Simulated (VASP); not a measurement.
# Si (P6_3/mmc) in VASP: dielectric tensor with LDA

Aim: the dielectric tensor of Si with LDA.

Program: VASP 6.6.1. These are calculated values, not measurements. Logs are shortened: lines on timing, memory, paths and dates and some standing lists are left out, and cuts for length are marked.

### 1 The cell of the first run

The structure is hexagonal, space group P6_3/mmc (No. 194). Conventional cell: a = 3.831 Å, b = 3.831 Å, c = 6.333 Å, α = 90.00°, β = 90.00°, γ = 120.00°. Si (site symmetry 3m) has 4 Si at 2.35 to 2.37 Å within 3.1 Å.

This isn't the form of Si at room conditions, which is diamond.

### 2 Dielectric tensor, LDA

File INCAR:

```
SYSTEM = Si
  ALGO = Normal
  EDIFF = 1E-8
  ENCUT = 520
  GGA = CA
  ISIF = 2
  ISMEAR = 0
  LASPH = .True.
  LCHARG = .False.
  LEPSILON = .True.
  LREAL = .False.
  LWAVE = .False.
  NELM = 100
  PREC = Accurate
  SIGMA = 0.01
```

File KPOINTS:

```
k-points
0
Gamma
  8 8 4
  0 0 0
```

File POSCAR:

```
Si
1.0
    3.8313174605      0.0000000000      0.0000000000
   -1.9156587303      3.3180182508      0.0000000000
    0.0000000000      0.0000000000      6.3326220002
Si
4
Direct
    0.6666666667      0.3333333333      0.9369905000
    0.3333333333      0.6666666667      0.4369905000
    0.6666666667      0.3333333333      0.5630095000
    0.3333333333      0.6666666667      0.0630095000
```

Potentials or basis: VASP PAW LDA potentials, release 64 (Si).

Started as:

```console
> cat potpaw_LDA.64/Si/POTCAR > POTCAR
> mpirun -np 1 vasp_std > vasp.out
```

OUTCAR:

```text
SYSTEM = Si
   EDIFF = 1E-8
   ENCUT = 520
   GGA = CA
   ISIF = 2
   ISMEAR = 0
   LASPH = .True.
   LEPSILON = .True.
   LREAL = .False.
   NELM = 100
   PREC = Accurate

 ion  position               nearest neighbor table
   1  0.667  0.333  0.937-   4 2.35   4 2.35   4 2.35   3 2.37
   2  0.333  0.667  0.437-   3 2.35   3 2.35   3 2.35   4 2.37
   3  0.667  0.333  0.563-   2 2.35   2 2.35   2 2.35   1 2.37
   4  0.333  0.667  0.063-   1 2.35   1 2.35   1 2.35   2 2.37

  LATTYP: Found a hexagonal cell.
 ALAT       =     3.8313174605
 C/A-ratio  =     1.6528575524

  Lattice vectors:

 A1 = (   3.8313174605,   0.0000000000,   0.0000000000)
 A2 = (  -1.9156587303,   3.3180182508,   0.0000000000)
 A3 = (   0.0000000000,   0.0000000000,   6.3326220002)

Analysis of symmetry for initial positions (statically):
=====================================================================
 Subroutine PRICEL returns:
 Original cell was already a primitive cell.

 Routine SETGRP: Setting up the symmetry group for a
 hexagonal supercell.

 Subroutine GETGRP returns: Found 24 space group operations
 (whereof 12 operations were pure point group operations)
 out of a pool of 24 trial point group operations.

The static configuration has the point symmetry D_3d.
 The point group associated with its full space group is D_6h.

Analysis of symmetry for dynamics (positions and initial velocities):
=====================================================================
 Subroutine PRICEL returns:
 Original cell was already a primitive cell.

 Routine SETGRP: Setting up the symmetry group for a
 hexagonal supercell.

 Subroutine GETGRP returns: Found 24 space group operations
 (whereof 12 operations were pure point group operations)
 out of a pool of 24 trial point group operations.

The dynamic configuration has the point symmetry D_3d.
 The point group associated with its full space group is D_6h.

 Subroutine INISYM returns: Found 24 space group operations
 (whereof 12 operations are pure point group operations),
 and found     1 'primitive' translations

----------------------------------------------------------------------------------------

                                     Primitive cell

  volume of cell :      80.5027

  direct lattice vectors                    reciprocal lattice vectors
     3.831317461  0.000000000  0.000000000     0.261006823  0.150692360  0.000000000
    -1.915658730  3.318018251  0.000000000     0.000000000  0.301384720  0.000000000
     0.000000000  0.000000000  6.332622000     0.000000000  0.000000000  0.157912473

  length of vectors
     3.831317461  3.831317461  6.332622000     0.301384720  0.301384720  0.157912473

  position of ions in fractional coordinates (direct lattice)
     0.666666667  0.333333333  0.936990500
     0.333333333  0.666666667  0.436990500
     0.666666667  0.333333333  0.563009500
     0.333333333  0.666666667  0.063009500

  ion indices of the primitive-cell ions
   primitive index   ion index
                 1           1
                 2           2
                 3           3
                 4           4

----------------------------------------------------------------------------------------

 KPOINTS: k-points

Automatic generation of k-mesh.
 Grid dimensions read from file:
 generate k-points for:    8    8    4

 Generating k-lattice:

  Cartesian coordinates                     Fractional coordinates (reciprocal lattice)
     0.032625853  0.018836545  0.000000000     0.125000000  0.000000000  0.000000000
     0.000000000  0.037673090  0.000000000     0.000000000  0.125000000  0.000000000
     0.000000000  0.000000000  0.039478118     0.000000000  0.000000000  0.250000000

  Length of vectors
     0.037673090  0.037673090  0.039478118

  Shift w.r.t. Gamma in fractional coordinates (k-lattice)
     0.000000000  0.000000000  0.000000000

 Subroutine IBZKPT returns following result:
 ===========================================

 Found     30 irreducible k-points:

 Following reciprocal coordinates:
            Coordinates               Weight
  0.000000  0.000000  0.000000      1.000000
  0.125000  0.000000  0.000000      6.000000
  0.250000  0.000000  0.000000      6.000000
  0.375000  0.000000  0.000000      6.000000
  0.500000  0.000000  0.000000      3.000000
  0.125000  0.125000  0.000000      6.000000
[... 16 lines left out ...]
  0.250000  0.000000  0.500000      6.000000
  0.375000  0.000000  0.500000      6.000000
[... 27 lines left out ...]
   POTIM  = 0.5000    time-step for ionic-motion
   TEBEG  =    0.0;   TEEND  =   0.0 temperature during run
   PSTRESS=    0.0 pullay stress
   NELECT =      16.0000    total number of electrons
   NUPDOWN=      -1.0000    fix difference up-down
   EMIN   =  10.00;   EMAX   =-10.00  energy-range for DOS
   EFERMI =   0.00;   METHOD = LEGACY
   ISMEAR =     0;   SIGMA  =   0.01  broadening in eV -4-tet -1-fermi 0-gaus
   EFERMI_NEDOS =   21; number of points for ismear=-14 and -15
   IALGO  =     38    algorithm
   IMIX   =      4    mixing-type and parameters
     AMIX     =   0.40;   BMIX     =  1.00
     AMIX_MAG =   1.60;   BMIX_MAG =  1.00
  volume/ion in A,a.u.               =      20.13       135.81
  Fermi-wavevector in a.u.,A,eV,Ry     =   0.955384  1.805414 12.418837  0.912759
  Thomas-Fermi vector in A             =   2.084217
   LORBIT       =      0    0 simple, 1 ext, 2 COOP (PROOUT), +10 PAW based schemes
   GGA     = CA    functional components
   LHFCALC =     F    Hartree Fock is set to
   AEXX    =    0.0000 exact exchange contribution
   IVDW    =     0    specifies the selected vdW correction
   LEPSILON=     T    determine dielectric tensor
   LRPA    =     F    only Hartree local field effects (RPA)
 non-spin polarized calculation
 Gauss-broadening in eV      SIGMA  =   0.01
  energy-cutoff  :      520.00
  volume of cell :       80.50
 maximum number of plane-waves:      2200
   NGX = 15   NGY = 15   NGZ = 23

--------------------------------------- Ionic step        1  -------------------------------------------

 number of electron      15.9999999 magnetization

 E-fermi :   6.0243     XC(G=0):  -9.5817

 val. band max:        5.9703791292   @ k =   0.0000   0.0000   0.0000
 cond. band min:       6.2821089458   @ k =   0.5000   0.0000   0.0000
 fundamental gap:      0.3117298166
 Fermi energy:         6.0242580345

 k-point     1 :       0.0000    0.0000    0.0000
  band No.  band energies     occupation
      1      -6.2190      2.00000
      2      -3.9294      2.00000
      3      -1.2663      2.00000
      4       4.4562      2.00000
      5       4.4562      2.00000
      6       5.6184      2.00000
      7       5.9704      2.00000
      8       5.9704      2.00000
      9       6.8972      0.00000
     10       7.9311      0.00000
     11       7.9311      0.00000
     12       8.2497      0.00000
[... 331 lines left out ...]
 k-point    24 :       0.3750    0.0000    0.5000
  band No.  band energies     occupation
      1      -3.9267      2.00000
      2      -3.9267      2.00000
      3      -0.4264      2.00000
      4      -0.4264      2.00000
      5       3.2866      2.00000
      6       3.2866      2.00000
      7       3.7046      2.00000
      8       3.7046      2.00000
      9       6.9036      0.00000
     10       6.9036      0.00000
     11       8.1797      0.00000
     12       8.1797      0.00000

 [... further k-points ...]

  FORCE on cell =-STRESS in cart. coord.  units (eV):
  Direction    XX          YY          ZZ          XY          YZ          ZX
  --------------------------------------------------------------------------------------
  -------------------------------------------------------------------------------------
  Total       -1.0133781     -1.0133781     -0.9892137      0.0000000     -0.0000000      0.0000000
  in kB      -20.1684081    -20.1684081    -19.6874843      0.0000000     -0.0000000      0.0000000
  external PRESSURE =     -20.0081002 kB  Pullay stress =       0.0000000 kB

 VOLUME and BASIS-vectors are now :
 -----------------------------------------------------------------------------
  energy-cutoff  :      520.00
  volume of cell :       80.50
      direct lattice vectors                 reciprocal lattice vectors
     3.831317461  0.000000000  0.000000000     0.261006823  0.150692360  0.000000000
    -1.915658730  3.318018251  0.000000000     0.000000000  0.301384720  0.000000000
     0.000000000  0.000000000  6.332622000     0.000000000  0.000000000  0.157912473

 POSITION                                       TOTAL-FORCE (eV/Angst)
 -----------------------------------------------------------------------------------
      1.91566      1.10601      5.93361         0.000000     -0.000000      0.015688
     -0.00000      2.21201      2.76730         0.000000      0.000000      0.015688
      1.91566      1.10601      3.56533         0.000000     -0.000000     -0.015688
     -0.00000      2.21201      0.39902        -0.000000      0.000000     -0.015688
 -----------------------------------------------------------------------------------
    total drift:                                0.000000     -0.000000      0.000000

  FREE ENERGIE OF THE ION-ELECTRON SYSTEM (eV)
  ---------------------------------------------------
  free  energy   TOTEN  =       -23.7860058982 eV

  energy  without entropy=      -23.7860058982  energy(sigma->0) =      -23.78600590

 HEAD OF MICROSCOPIC STATIC DIELECTRIC TENSOR (INDEPENDENT PARTICLE, excluding Hartree and local field effects)
 ------------------------------------------------------
          15.069272    -0.000000     0.000000
          -0.000000    15.069272     0.000000
           0.000000     0.000000    14.560489
 ------------------------------------------------------

 Free energy of the ion-electron system (eV)
  ---------------------------------------------------
  ---------------------------------------------------
  free energy    TOTEN  =        -3.10051448 eV

  energy without entropy =       -3.10051448

------------------------ aborting loop because EDIFF is reached ----------------------------------------

--------------------------------------- Ionic step        2  -------------------------------------------

------------------------ aborting loop because EDIFF is reached ----------------------------------------

--------------------------------------- Ionic step        3  -------------------------------------------

 Free energy of the ion-electron system (eV)
  ---------------------------------------------------
  ---------------------------------------------------
  free energy    TOTEN  =        -3.00585299 eV

  energy without entropy =       -3.00585299

------------------------ aborting loop because EDIFF is reached ----------------------------------------

 PIEZOELECTRIC TENSOR FIELD DIRECTION 3  (e Angst)
 -----------------------------------------------------------------------------
    -0.01298  0.00000 -0.00000           (  0.00000 -0.00000 -0.00000)
     0.00000 -0.01298  0.00000           ( -0.00000  0.00000  0.00000)
    -0.00000  0.00000  0.02588           ( -0.00000  0.00000  0.00001)

 PIEZOELECTRIC TENSOR FIELD DIRECTION 3  (C/m^2)
 -----------------------------------------------------------------------------
    -0.00258  0.00000 -0.00000
     0.00000 -0.00258  0.00000
    -0.00000  0.00000  0.00515

 MACROSCOPIC STATIC DIELECTRIC TENSOR (including local field effects in DFT)
 ------------------------------------------------------
          14.182262    -0.000000     0.000000
          -0.000000    14.182262     0.000000
           0.000000    -0.000000    13.765055
 ------------------------------------------------------

 PIEZOELECTRIC TENSOR (including local field effects)  for field in x, y, z        (e  Angst)
          XX          YY          ZZ          XY          YZ          ZX
  --------------------------------------------------------------------------------
  x     0.00000     0.00000     0.00000     0.00000     0.00000     0.00000
  y     0.00000     0.00000     0.00000     0.00000     0.00000     0.00000
  z     0.00000     0.00000     0.00000     0.00000     0.00000     0.00000

 PIEZOELECTRIC TENSOR (including local field effects)  for field in x, y, z        (C/m^2)
          XX          YY          ZZ          XY          YZ          ZX
  --------------------------------------------------------------------------------
  x     0.00000     0.00000     0.00000     0.00000     0.00000     0.00000
  y     0.00000     0.00000     0.00000     0.00000     0.00000     0.00000
  z     0.00000     0.00000     0.00000     0.00000     0.00000     0.00000

 BORN EFFECTIVE CHARGES (including local field effects) (in |e|, cummulative output)
 ---------------------------------------------------------------------------------
 ion    1
    1    -0.00000     0.00000    -0.00000
    2     0.00000     0.00000    -0.00000
    3     0.00000    -0.00000    -0.00000
 ion    2
    1    -0.00000     0.00000     0.00000
    2     0.00000     0.00000     0.00000
    3    -0.00000    -0.00000    -0.00000
 ion    3
    1     0.00000     0.00000     0.00000
    2     0.00000     0.00000     0.00000
    3    -0.00000    -0.00000    -0.00000
 ion    4
    1     0.00000     0.00000    -0.00000
    2     0.00000     0.00000    -0.00000
    3    -0.00000     0.00000    -0.00000
```

Wall time 2 min (1 thread of Intel Xeon 6975P-C (Granite Rapids), shared host); peak memory 0.27 GiB.

What came out:

```
Band gap on the k mesh                  : 0.31 eV (least direct gap 0.93 eV)
Electronic dielectric tensor (diagonal) : 14.18, 14.18, 13.77
Born charges (mean of the diagonal)     : Si +0.00 e
```

Electronic dielectric tensor:
```
14.18  0.00  0.00
 0.00 14.18  0.00
 0.00  0.00 13.77
```

Born effective charge tensors (e):
atom 1, Si
```
0.00 0.00 0.00
0.00 0.00 0.00
0.00 0.00 0.00
```
atom 2, Si
```
0.00 0.00 0.00
0.00 0.00 0.00
0.00 0.00 0.00
```
atom 3, Si
```
0.00 0.00 0.00
0.00 0.00 0.00
0.00 0.00 0.00
```
atom 4, Si
```
0.00 0.00 0.00
0.00 0.00 0.00
0.00 0.00 0.00
```

Caveat: the gap is small at this level, which inflates the dielectric constant. A k mesh can miss the band edges.
